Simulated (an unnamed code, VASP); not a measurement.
# Cross-check of AlCo between VASP and the unnamed code, part 2 of 2

One calculation is typed for both programs; each brings its own data sets. How far apart do they land? The cell is taken from a series of runs on this material, whose earlier steps may have relaxed, scaled, displaced or heated it; both programs get it as it stands.

VASP 6.6.1 and the unnamed code.

So far: The starting structure; VASP: zone-centre phonons, LDA.

### Step 3. The unnamed code: zone-centre phonons, LDA

Level of this step: the unnamed code beside VASP: Kohn-Sham DFT, plane waves, LDA (unnamed code).

The unnamed code runs on its PAW soft_1 files.

The same cell, functional (in two slightly different forms), mesh and smearing now go to the unnamed code, which takes its cutoff from its data sets.

Input file input.yaml:

```yaml
crystal:
  lattice:
    - [2.7374675097, 0.0, 0.0]
    - [0.0, 2.7374675097, 0.0]
    - [0.0, 0.0, 2.8553509168]
  atoms:
    - { symbol: Al, position: [0.0, 0.0, 0.0] }
    - { symbol: Co, position: [0.5, 0.5, 0.5] }
kpoints:
  mp_grid: { grid: [16, 16, 16] }
hamiltonian:
  xc: lda
  pseudopotentials: { kind: paw, paw: { folder: soft_1 }, xc_functional: pbe }
scf:
  occupations: { method: methfessel_paxton, width: 0.2 }
output:
  eigenvalues: true
phonons:
  method: dfpt
```

Started as:

```bash
$ dft run input.yaml --threads 4 --pin off --max-ram 10240MiB --backend cpu --events-out ev --progress --plain --runs-dir out
```

Numbers of over 12 decimals in the logs are rounded to 6 here.

Log:

```text
zone centre: on kpoints.mp_grid the ground state, and the responses unless they are solved on pairs of k-points, stand on 729 of the mesh's 4096 k-points, reduced under 8 symmetry operations, with k and −k counted as one. Each operation leaves every solved displacement unchanged or reverses it
Engine: dft, x86_64-unknown-linux-gnu
Pseudopotentials: kind: paw
Pseudopotential: Al, paw, valence charge 3, recommended cutoff 420 eV (normal), soft_1/Al.paw
Pseudopotential: Co, paw, valence charge 17, recommended cutoff 420 eV (normal), soft_1/Co.paw
Functional definition: SPW92
  exchange = slater_x
  correlation = pw_c
Crystal: 2 atoms, lattice volume = 21.397 Å³
Basis set: ecut = 420 eV, 437 PW (Γ), exchange–correlation on 40×40×40 points (8 copies of the dense FFT grid, shifted against one another)
Bands: 14, of which v1, the nominal top of the filled ones, is band 10 counted from 1 (9 counted from 0)
Symmetry: 16 space group operations
k-points: 729 of 4096 (irreducible under 8 space group operations)
Non-local potential: Al, projectors of the file, l = 0: 2, l = 1: 2, l = 2: 1
Non-local potential: Co, projectors of the file, l = 0: 3, l = 1: 2, l = 2: 3, l = 3: 1
PAW form: soft (Blöchl's): semilocal exchange-correlation on the pseudo side does not see the compensation charge
PAW frozen core: Al, regenerated for the run's functional, and the local potential with it (the file was generated under x = pbe(κ = 0.804, μ = 0.219515), c = pbe(β = 0.066725))
PAW frozen core: Co, regenerated for the run's functional, and the local potential with it (the file was generated under x = pbe(κ = 0.804, μ = 0.219515), c = pbe(β = 0.066725))
PAW one-centre angular grid: Al, 110 points (default); XC on 64 Gauss nodes
PAW one-centre angular grid: Co, 590 points (default); XC on 64 Gauss nodes
Initial density: superposition of atomic densities (chi_scale 0.1, normalization cell, long waves kept (reshape's long-wave potential 0.00 eV rms))
Initial wavefunctions: pseudopotential atomic-orbital guess
Functional: x = slater, c = lda
SCF iter   1: F=—  HF=-5577.226859 eV  |F-HF|=—  |Δ(HF+E_count)|=         —  Δρ=6.75e-2  dr2=8.64e-1  ethr=3.10e-3  ⟨swp⟩=4.2  Hψ=46605  notcnv=0
preconditioner: auto → none  [metal: Δε(μ)=0.013 eV  Ē_g=9.057 eV  σ=0.200 eV  W_gap=0.05  n_scr=6 (ndim 8)  ℏωp=27.8 eV  f_vac=0.000  D(μ)=0.82/eV (n_scr^D=6)  sad-step TF]
SCF iter   2: F=—  HF=-5577.187144 eV  |F-HF|=—  |Δ(HF+E_count)|=   3.97e-2  S|Δr|=    0.00e0  Δρ=7.66e-2  dr2=1.11e0  ethr=3.10e-3  ⟨swp⟩=1.0  Hψ=16063  notcnv=0
SCF iter   3: F=—  HF=-5576.991451 eV  |F-HF|=—  |Δ(HF+E_count)|=   1.96e-1  S|Δr|=    0.00e0  Δρ=1.51e-2  dr2=4.02e-2  ethr=3.10e-3  ⟨swp⟩=2.2  Hψ=14205  notcnv=0
SCF iter   4: F=—  HF=-5576.983360 eV  |F-HF|=—  |Δ(HF+E_count)|=   8.09e-3  S|Δr|=    0.00e0  Δρ=6.26e-4  dr2=4.68e-5  ethr=2.01e-4  ⟨swp⟩=1.1  Hψ=15660  notcnv=0  defer=17
SCF iter   5: F=—  HF=-5576.983382 eV  |F-HF|=—  |Δ(HF+E_count)|=   2.22e-5  S|Δr|=    0.00e0  Δρ=2.22e-4  dr2=7.59e-6  ethr=2.34e-7  ⟨swp⟩=2.0  Hψ=14653  notcnv=0  defer=17
SCF iter   6: F=—  HF=-5576.983374 eV  |F-HF|=—  |Δ(HF+E_count)|=   7.94e-6  S|Δr|=    0.00e0  Δρ=1.27e-5  dr2=1.04e-8  ethr=3.80e-8  ⟨swp⟩=2.5  Hψ=14974  notcnv=0  defer=17
SCF iter   7: F=—  HF=-5576.983373 eV  |F-HF|=—  |Δ(HF+E_count)|=   7.56e-7  S|Δr|=    0.00e0  Δρ=4.69e-6  dr2=1.87e-9  ethr=5.21e-11  ⟨swp⟩=2.0  Hψ=17582  notcnv=0  defer=17
SCF iter   8: F=—  HF=-5576.983373 eV  |F-HF|=—  |Δ(HF+E_count)|=  8.88e-10  S|Δr|=    0.00e0  Δρ=5.52e-7  dr2=2.78e-11  ethr=9.36e-12  ⟨swp⟩=2.7  Hψ=16964  notcnv=0  defer=17
SCF iter   9: F=-5576.983373 eV  HF=-5576.983373 eV  |F-HF|=1.82e-12  |Δ(HF+E_count)|=  2.00e-11  S|Δr|=    0.00e0  Δρ=1.44e-7  dr2=2.09e-12  ethr=1.00e-12  ⟨swp⟩=5.2  Hψ=43239  notcnv=0
SCF 1 converged in 9 iterations: F = -5576.983373 eV  dr2 = 2.09e-12
  greatest PAW one-centre occupation: 1.002 electrons in one spin orbital (limit 2), on the Co atom at site 1 (counted from 0), in its partial waves of l = 1
DFPT response loops at Γ: preconditioner auto → Kerker (q_TF=auto, 2.698 Å⁻¹) (partly filled bands, converged f_vac=0.000); β = 1.00, the filter's whole step (`scf.mixing.beta` (0.50) is not read by the response loops under this deck's `scf.mixing.preconditioner`; to damp them name `kerker` or `kerker_dos`, under which they read `scf.mixing.beta`, and type it under 1.00, their step now; both keys bind the ground state too); Broyden in place of MSR1
SCF converged after 9 iterations
Stability not checked: this state was not tested for a lower state beside it, because cold or Methfessel-Paxton smearing, or corrected tetrahedra, fill the levels in a way that the test cannot read (fill_not_monotonic; see scf.lower_state_search)
Free energy (F): -5576.983373 eV
Harris-Foulkes:  -5576.983373 eV  (|F-HF|=1.82e-12)
Internal energy: -5576.982253 eV  (E = F + TS)
E sigma→0 (E₀):  -5576.983093 eV
Entropy (-TS):   -0.001120 eV (-0.560 meV/atom)
Fermi energy:    15.479999 eV
--- Per-component energies (eV) ---
  E_band       = -262.526337
  E_kinetic    = 325.611513
  E_local      = -3402.361894  (includes V_loc(G=0)·N_el)
  E_nonlocal   = 454.079151
  E_hartree    = 1541.192459
  E_xc         = -132.836267
  E_vxc        = -152.763695  (∫ρ·V_xc dr)
  E_paw        = -1959.146100  (= ΣΔE_a)
  E_vpaw       = -569.476376  (= ΣTr[D̂ρ^β])
  E_aug_tail   = -0.000028  (compensation charges beyond the density's cutoff)
  E_ewald      = -2403.995055
  E_core_change = 0.473968  (= ΣΔE_core)
  E_smearing   = -0.001120  (= −TS)
  E_closure    = 0.000000  (closes the sum)
  Σ components = -5576.983373   (vs F -5576.983373, Δ=0.00e0)
--- Band table (eV; the first three rows and the last of 729) ---
  k-point 0: bands = [... 6 lower, 12.1995, 14.5889, 14.5889, 14.7580, 20.8165, 22.4088, 22.4088, 24.4367]
  k-point 1: bands = [... 6 lower, 12.2195, 14.5517, 14.5517, 14.7619, 20.1947, 22.5105, 22.5105, 24.7418]
  k-point 2: bands = [... 6 lower, 12.2770, 14.4489, 14.4489, 14.7729, 18.9891, 22.8064, 22.8064, 24.6766]
  k-point 728: bands = [... 6 lower, 11.2428, 15.2126, 15.3771, 17.8207, 17.9900, 17.9900, 20.3005, 21.2163]
--- Phonons (Γ-DFPT): 4 representative perturbations + reference, on 729 of 4096 k-points (Σ response iterations 12) ---
  k mesh reduced under 8 symmetry operations, with k and −k counted as one. Each operation leaves every solved displacement unchanged or reverses it
  ASR residual: 3.921e-5 → 0.000e0 eV/Å²; symmetrization residual: 1.019e-6 eV/Å²
  ASR residual per site (eV/Å²): 3.01e-6 3.92e-5
  Γ frequencies (cm⁻¹): 0.00 0.00 0.00 354.88 354.88 359.40
  non-analytic LO–TO correction: not included (Born effective charges unavailable; polar crystals: no LO–TO splitting at Γ)
```

It took 70 s on 4 threads of AMD EPYC (Zen 3), shared host; peak memory 0.95 GiB.

### Step 4. Comparison

Known differences besides the potentials themselves: the data sets hold 20 valence electrons in the unnamed code (on its PAW soft_1 files) and 12 in VASP; the cutoff is 420 eV in the unnamed code and 600 eV in VASP; VASP's log shows a relativistic correction to its local exchange, the unnamed code's none. Total energies have different zeros and are not compared.

Compared:

```
                  quantity  unnamed  VASP  difference
optical mode 1 to 2 (cm⁻¹)   354.9  356.7     -0.50 %
     optical mode 3 (cm⁻¹)   359.4  361.5     -0.59 %
```

Modes are paired by rising frequency, not by their patterns, so a pair may set unlike modes beside each other; they are those without the splitting of longitudinal modes.

### Step 5. What came out

```yaml
r_m_s_difference_of_the_optical_zone_centre_modes_each_program_s_sorted_by_frequency_zone_centre_phonons_lda: 1.9 cm⁻¹
difference_in_optical_mode_3_zone_centre_phonons_lda: -0.6 %
```

In words: The r.m.s. difference of the optical zone-centre modes, each program's sorted by frequency is 1.9 cm⁻¹ (zone-centre phonons, LDA). The data sets hold unlike numbers of valence electrons (20 in the unnamed code and 12 in VASP), so part of the differences may come from the potentials. Among the rows given in per cent, the largest difference of the zone-centre phonons, LDA pair is in optical mode 3, -0.6 %. How closely two codes agree says nothing of how well the functional describes the real material.

[Lines on the potential files, build, host, timing and source positions are cut from VASP's logs without a mark.]

[Logs are printed without paths, hosts, clocks, repeated set-up lines and the standing remarks that a program may print on its own settings, such as how far it seeks lower states.]

[Hosts, paths, dates, database ids (printed as entryN), source tags and the programs' standing remarks are cut or masked in the printed files.]

[VASP runs that did not converge can be left out without a line of their own.]
